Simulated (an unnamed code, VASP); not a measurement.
# Cross-check of TiS2 between VASP and the unnamed code, part 2 of 2

Wanted: the spread between two codes on one cell, functional and k mesh. The cell is taken from a series of runs on this material, whose earlier steps may have relaxed, scaled, displaced or heated it; both programs get it as it stands.

VASP 6.6.1 and the unnamed code.

So far: Set-up; the unnamed code: zone-centre phonons, PBE with D3(BJ).

## 3. VASP: zone-centre phonons, PBE with D3(BJ)

Level of this step: PBE with D3(BJ), no spin polarisation; plane waves and PAW (S, Ti_sv) (VASP).

The same cell, functional, mesh and smearing now go to VASP, with its own data sets.

Lines of VASP's logs that name or quote its potential files are left out.

INCAR

```
SYSTEM = TiS2
PREC = Accurate
ENCUT = 500
EDIFF = 1E-08
NELM = 120
ISMEAR = 1
SIGMA = 0.2
LREAL = .FALSE.
ALGO = Normal
GGA = PE
IVDW = 12
NBANDS = 18
LASPH = .TRUE.
LORBIT = 11
LWAVE = .FALSE.
LCHARG = .FALSE.
ISIF = 2
IBRION = 6
NFREE = 2
POTIM = 0.015
NSW = 1
GGA_COMPAT = .FALSE.
KPAR = 2
```

POSCAR

```
TiS2
1.0
    3.3543627910      0.0000000000      0.0000000000
   -1.6771813955      2.9049633906      0.0000000000
    0.0000000000      0.0000000000      5.7440694821
S Ti
2 1
Direct
    0.3333333344      0.6666666656      0.2502280974
    0.6666666656      0.3333333344      0.7497719026
    0.0000000000      0.0000000000      0.0000000000
```

KPOINTS

```
Automatic mesh
0
Gamma
15 15 8
0 0 0
```

The projector-augmented-wave data sets are S and Ti_sv (PBE family, release 64).

The run is started by

```sh
$ mpirun -np 2 vasp_std
```

Numbers of over 12 decimals in the logs are rounded to 6 here.

The log of the run:

```text
[banner, memory and clock lines left out]
running    2 mpi-ranks, on    1 nodes
 distrk:  each k-point on    1 cores,    2 groups
 distr:  one band on    1 cores,    1 groups

 POSCAR found type information on POSCAR S Ti
 POSCAR found :  2 types and       3 ions
 LDA part: xc-table for (Slater+PW92), standard interpolation
 POSCAR, INCAR and KPOINTS ok, starting setup
 FFT: planning ... GRIDC
 FFT: planning ... GRID_SOFT
 FFT: planning ... GRID
 WAVECAR not read
 entering main loop
       N       E                     dE             d eps       ncg     rms          rms(c)
DAV:   1     0.207557674915E+03    0.20756E+03   -0.11525E+04  6912   0.131E+03
DAV:   2    -0.201082571719E+01   -0.20957E+03   -0.20398E+03  7348   0.346E+02
DAV:   3    -0.227646104007E+02   -0.20754E+02   -0.20089E+02 10122   0.102E+02
DAV:   4    -0.235203762610E+02   -0.75577E+00   -0.75468E+00  8904   0.185E+01
DAV:   5    -0.235488386331E+02   -0.28462E-01   -0.28453E-01 10410   0.334E+00    0.148E+01
DAV:   6    -0.209920100884E+02    0.25568E+01   -0.29966E+01  8132   0.465E+01    0.109E+01
DAV:   7    -0.201823023787E+02    0.80971E+00   -0.16249E+01  8468   0.304E+01    0.613E+00
DAV:   8    -0.199692344039E+02    0.21307E+00   -0.30022E+00  7884   0.144E+01    0.273E+00
DAV:   9    -0.199119020962E+02    0.57332E-01   -0.40569E-01  8202   0.514E+00    0.713E-01
DAV:  10    -0.199119002375E+02    0.18587E-05   -0.21875E-02  8084   0.123E+00    0.381E-01
DAV:  11    -0.199139041372E+02   -0.20039E-02   -0.12659E-02 10194   0.846E-01    0.390E-01
DAV:  12    -0.199119496045E+02    0.19545E-02   -0.79018E-03  9360   0.652E-01    0.910E-02
DAV:  13    -0.199119892036E+02   -0.39599E-04   -0.20838E-04  7764   0.110E-01    0.624E-02
DAV:  14    -0.199119543567E+02    0.34847E-04   -0.13651E-04  9532   0.791E-02    0.120E-02
DAV:  15    -0.199119547880E+02   -0.43133E-06   -0.39553E-06  7860   0.155E-02    0.972E-03
DAV:  16    -0.199119540901E+02    0.69792E-06   -0.48342E-06  8654   0.141E-02    0.299E-03
DAV:  17    -0.199119542051E+02   -0.11505E-06   -0.30762E-07  7978   0.480E-03    0.185E-03
DAV:  18    -0.199119541903E+02    0.14858E-07   -0.70051E-08  7400   0.230E-03    0.161E-03
DAV:  19    -0.199119541975E+02   -0.71896E-08   -0.56895E-08  6514   0.190E-03
   1 F= -.21094032E+02 E0= -.21094779E+02  d E =0.224209E-02
[... from here on, the cycles between the ionic steps are left out ...]
   2 F= -.21093577E+02 E0= -.21094321E+02  d E =0.223132E-02
   3 F= -.21093577E+02 E0= -.21094321E+02  d E =0.223133E-02
   4 F= -.21092958E+02 E0= -.21093668E+02  d E =0.212905E-02
   5 F= -.21092819E+02 E0= -.21093602E+02  d E =0.235140E-02
   6 F= -.21093737E+02 E0= -.21094473E+02  d E =0.220850E-02
   7 F= -.21093737E+02 E0= -.21094473E+02  d E =0.220852E-02
   8 F= -.21092436E+02 E0= -.21093188E+02  d E =0.225411E-02
 Finite differences progress:
  Degree of freedom:   4/  4
  Displacement:        1/  2
  Total:               7/  8
 bond charge predicted
       N       E                     dE             d eps       ncg     rms          rms(c)
DAV:   1    -0.198824376263E+02    0.27918E-01   -0.24642E+00  8774   0.366E+01    0.434E-01
DAV:   3    -0.199103717277E+02   -0.37107E-03   -0.62407E-03  9064   0.710E-01    0.131E-01
DAV:   4    -0.199103597748E+02    0.11953E-04   -0.14510E-03  8844   0.309E-01    0.851E-02
DAV:   5    -0.199103494456E+02    0.10329E-04   -0.34421E-04  8748   0.154E-01    0.329E-02
DAV:   6    -0.199103551722E+02   -0.57266E-05   -0.21856E-05  8510   0.402E-02    0.227E-02
DAV:   7    -0.199103555723E+02   -0.40014E-06   -0.32180E-06  8048   0.134E-02    0.863E-03
DAV:   8    -0.199103557201E+02   -0.14780E-06   -0.11868E-06  8132   0.816E-03    0.192E-03
DAV:   9    -0.199103557039E+02    0.16189E-07   -0.18933E-07  7908   0.339E-03    0.218E-03
DAV:  10    -0.199103557032E+02    0.72350E-09   -0.99684E-09  4538   0.711E-04
   9 F= -.21092436E+02 E0= -.21093188E+02  d E =0.225412E-02
 Finite differences progress:
  Degree of freedom:   4/  4
  Displacement:        2/  2
  Total:               8/  8
```

From OUTCAR (step 3):

```text
ion  position               nearest neighbor table
   1  0.333  0.667  0.250-   3 2.41   3 2.41   3 2.41
   2  0.667  0.333  0.750-   3 2.41   3 2.41   3 2.41
   3  0.000  0.000  0.000-   2 2.41   1 2.41   2 2.41   1 2.41   1 2.41   2 2.41

  LATTYP: Found a hexagonal cell.
 ALAT       =     3.3543627910
 C/A-ratio  =     1.7124174814

 Subroutine GETGRP returns: Found 12 space group operations
 (whereof 12 operations were pure point group operations)

The static configuration has the point symmetry D_3d.

 Found    192 irreducible k-points:

   k-points           NKPTS =    192   k-points in BZ     NKDIM =    192   number of bands    NBANDS=     18

   dimension x,y,z NGX =    24 NGY =   24 NGZ =   42
   dimension x,y,z NGXF=    48 NGYF=   48 NGZF=   84

   ENCUT  =  500.0 eV  36.75 Ry    6.06 a.u.   6.12  6.12 10.47*2*pi/ulx,y,z

   NELECT =      24.0000    total number of electrons

 k-points in reciprocal lattice and weights: Automatic mesh
   0.00000000  0.00000000  0.00000000       0.001
   0.06666667  0.00000000  0.00000000       0.003
   0.13333333 -0.00000000  0.00000000       0.003
   0.20000000  0.00000000  0.00000000       0.003
   0.26666667 -0.00000000  0.00000000       0.003
   0.33333333 -0.00000000  0.00000000       0.003
   0.40000000  0.00000000  0.00000000       0.003
   0.46666667  0.00000000  0.00000000       0.003
   0.06666667  0.06666667  0.00000000       0.003
[...]
0.33333333  0.26666667  0.50000000       0.007
   0.33333333  0.33333333  0.50000000       0.001

 Edisp (eV)   -1.18208

 average (electrostatic) potential at core
       1 -85.4672       2 -85.5177       3 -75.9660

 E-fermi :   5.6693

 k-point     1 :       0.0000    0.0000    0.0000
  band No.  band energies     occupation
    ...
      6      -6.5139      2.00000
      7       0.2095      2.00000
      8       2.9987      2.00000
      9       2.9987      2.00000
     10       5.5521      1.82764
     11       5.8901     -0.06563
     12       5.8901     -0.06563
     13       6.2475     -0.00034
     14       6.2475     -0.00034
     15       6.5474     -0.00000
    ...

 k-point     2 :       0.0667    0.0000    0.0000
  band No.  band energies     occupation
    ...
      8       2.8796      2.00000
      9       3.0176      2.00000
     10       5.3437      2.04352
     11       5.5584      1.79719
     12       5.5718      1.72624
     13       6.3725     -0.00001
     14       6.5576     -0.00000
     15       6.6935     -0.00000
     16       9.1211     -0.00000
     17       9.2285     -0.00000
    ...

 k-point     3 :       0.1333   -0.0000    0.0000
  band No.  band energies     occupation
    ...
      8       2.5919      2.00000
      9       3.0667      2.00000
     10       4.4362      2.00000
     11       5.1245      2.00080
     12       5.5146      1.96592
     13       6.3200     -0.00004
     14       6.9176     -0.00000
     15       6.9567     -0.00000
     16       8.9615     -0.00000
     17       9.1904     -0.00000
    ...

 Edisp (eV)   -1.18208

  Total      -0.03083    -0.03083    -0.53777     0.00000     0.00000     0.00000
  in kB      -0.88254    -0.88254   -15.39339     0.00000     0.00000     0.00000
  external pressure =       -5.72 kB  Pullay stress =        0.00 kB

  energy-cutoff  :      500.00
  volume of cell :       55.97
      direct lattice vectors                 reciprocal lattice vectors
     3.354362791  0.000000000  0.000000000     0.298119214  0.172119209  0.000000000
    -1.677181395  2.904963391  0.000000000     0.000000000  0.344238417  0.000000000
     0.000000000  0.000000000  5.744069482     0.000000000  0.000000000  0.174092602

 POSITION                                       TOTAL-FORCE (eV/Angst)
 -----------------------------------------------------------------------------------
      0.00000      1.93664      1.43733        -0.000000     -0.000000     -0.101132
      1.67718      0.96832      4.30674         0.000000     -0.000000     -0.111748
      0.00000      0.00000     -0.01500        -0.000000      0.000000      0.212881
 -----------------------------------------------------------------------------------
    total drift:                                0.000001      0.000000      0.000303

  FREE ENERGIE OF THE ION-ELECTRON SYSTEM (eV)
  ---------------------------------------------------
  free  energy   TOTEN  =       -21.0924362432 eV

  energy  without entropy=      -21.0946903630  energy(sigma->0) =      -21.09318762

 Eigenvectors and eigenvalues of the dynamical matrix
 ----------------------------------------------------

   1 f  =   11.244914 THz    70.653878 2PiTHz  375.089952 cm-1    46.505206 meV
             X         Y         Z           dx          dy          dz
      0.000000  1.936642  1.437328     0.000000   -0.000000   -0.462123
      1.677181  0.968321  4.306742     0.000000   -0.000000   -0.462123
      0.000000  0.000000  0.000000    -0.000000    0.000000    0.756891

   2 f  =   10.051974 THz    63.158416 2PiTHz  335.297767 cm-1    41.571606 meV
             X         Y         Z           dx          dy          dz
      0.000000  1.936642  1.437328    -0.000000   -0.000000    0.707107
      1.677181  0.968321  4.306742    -0.000000   -0.000000   -0.707107
      0.000000  0.000000  0.000000    -0.000000    0.000000   -0.000000

   3 f  =    7.186711 THz    45.155439 2PiTHz  239.722884 cm-1    29.721836 meV
             X         Y         Z           dx          dy          dz
      0.000000  1.936642  1.437328    -0.000000   -0.707107    0.000000
      1.677181  0.968321  4.306742    -0.000000    0.707107   -0.000000
      0.000000  0.000000  0.000000    -0.000000   -0.000000    0.000000

   4 f  =    7.186711 THz    45.155439 2PiTHz  239.722884 cm-1    29.721836 meV
             X         Y         Z           dx          dy          dz
      0.000000  1.936642  1.437328     0.707107    0.000000   -0.000000
      1.677181  0.968321  4.306742    -0.707107   -0.000000    0.000000
      0.000000  0.000000  0.000000     0.000000   -0.000000    0.000000

   5 f  =    4.832568 THz    30.363922 2PiTHz  161.197128 cm-1    19.985888 meV
             X         Y         Z           dx          dy          dz
      0.000000  1.936642  1.437328     0.000002   -0.461911   -0.000000
      1.677181  0.968321  4.306742     0.000002   -0.461911   -0.000000
      0.000000  0.000000  0.000000    -0.000004    0.757151   -0.000000

   6 f  =    4.832568 THz    30.363922 2PiTHz  161.197128 cm-1    19.985888 meV
             X         Y         Z           dx          dy          dz
      0.000000  1.936642  1.437328    -0.461911   -0.000002    0.000000
      1.677181  0.968321  4.306742    -0.461911   -0.000002    0.000000
      0.000000  0.000000  0.000000     0.757151    0.000004   -0.000000

   7 f/i=    0.003574 THz     0.022453 2PiTHz    0.119201 cm-1     0.014779 meV
             X         Y         Z           dx          dy          dz
      0.000000  1.936642  1.437328    -0.519681   -0.128726    0.000000
      1.677181  0.968321  4.306742    -0.519681   -0.128726    0.000000
      0.000000  0.000000  0.000000    -0.634077   -0.157062    0.000000

   8 f/i=    0.003574 THz     0.022453 2PiTHz    0.119201 cm-1     0.014779 meV
             X         Y         Z           dx          dy          dz
      0.000000  1.936642  1.437328     0.128726   -0.519681    0.000000
      1.677181  0.968321  4.306742     0.128726   -0.519681    0.000000
      0.000000  0.000000  0.000000     0.157062   -0.634077    0.000000

   9 f/i=    0.003848 THz     0.024181 2PiTHz    0.128371 cm-1     0.015916 meV
             X         Y         Z           dx          dy          dz
      0.000000  1.936642  1.437328    -0.000000    0.000000    0.535203
      1.677181  0.968321  4.306742    -0.000000    0.000000    0.535203
      0.000000  0.000000  0.000000    -0.000000    0.000000    0.653541

 ELASTIC MODULI CONTR FROM IONIC RELAXATION (kBar)
 Direction    XX          YY          ZZ          XY          YZ          ZX
 --------------------------------------------------------------------------------
 XX        -388.9302   -278.8098   -654.5247     -0.0000    198.2039      0.0000
 YY        -278.8098   -388.9302   -654.5247     -0.0000   -198.2039      0.0000
 ZZ        -654.5247   -654.5247  -1283.1419     -0.0000      0.0000      0.0000
 XY          -0.0000     -0.0000     -0.0000    -55.0602      0.0000    198.2037
 YZ         198.2039   -198.2039      0.0000      0.0000   -713.4876     -0.0000
 ZX           0.0000      0.0000      0.0000    198.2037     -0.0000   -713.4866
 --------------------------------------------------------------------------------

 total charge
# of ion       s       p       d       tot
------------------------------------------
    1        1.358   2.377   0.000   3.735
    2        1.358   2.377   0.000   3.735
    3        2.192   6.201   1.824  10.217
--------------------------------------------------
tot          4.907  10.956   1.824  17.687

[... 3 further parts left out ...]
```

CONTCAR:

```
TiS2
   1.00000000000000
     3.3543627909999998    0.0000000000000000    0.0000000000000000
    -1.6771813954999999    2.9049633905999999    0.0000000000000000
     0.0000000000000000    0.0000000000000000    5.7440694820999996
  S               Ti
     2     1
Direct
     0.3333333344000025    0.6666666655999975    0.2502280973999973
     0.6666666655999975    0.3333333344000025    0.7497719026000027
     0.0000000000000000    0.0000000000000000   -0.0026113890242351
```

This run has no spin polarisation, so a moment on Ti, if there is one, isn't seen. The last energy, forces, stress and levels in OUTCAR belong to the last displaced cell, not to the cell of POSCAR.

Levels, forces or a CONTCAR printed for this step are those of its last displaced cell, not of the structure at rest.

## 4. Comparison

Known differences besides the potentials themselves: the cutoff is 420 eV in the unnamed code and 500 eV in VASP; the unnamed code takes the dispersion share of the force constants at frozen C6 weights, VASP differentiates the full forces; VASP uses finite displacements, the unnamed code perturbation theory. Total energies have different zeros and are not compared.

The two programs side by side:

```csv
quantity,unnamed code,VASP,difference
optical mode 1 to 2 (cm⁻¹),160.5,161.2,-0.45 %
optical mode 3 to 4 (cm⁻¹),239.6,239.7,-0.06 %
optical mode 5 (cm⁻¹),335.4,335.3,+0.04 %
optical mode 6 (cm⁻¹),373.7,375.1,-0.36 %
```

Modes are paired by rising frequency, not by their patterns, so a pair may set unlike modes beside each other; they are those without the splitting of longitudinal modes.

## 5. Results

| Property | Result |
| --- | --- |
| r.m.s. difference of the optical zone-centre modes, each program's sorted by frequency (zone-centre phonons, PBE with D3(BJ)) | 0.70 cm⁻¹ |

In words: The r.m.s. difference of the optical zone-centre modes, each program's sorted by frequency is 0.70 cm⁻¹ (zone-centre phonons, PBE with D3(BJ)). How closely two codes agree says nothing of how well the functional describes the real material.

[Lines on the potential files, build, host, timing and source positions are cut from VASP's logs without a mark.]

[Logs are printed without paths, hosts, clocks, repeated set-up lines and the standing remarks that a program may print on its own settings, such as how far it seeks lower states.]

[Hosts, paths, dates, database ids (printed as entryN), source tags and the programs' standing remarks are cut or masked in the printed files.]

[VASP runs that did not converge can be left out without a line of their own.]
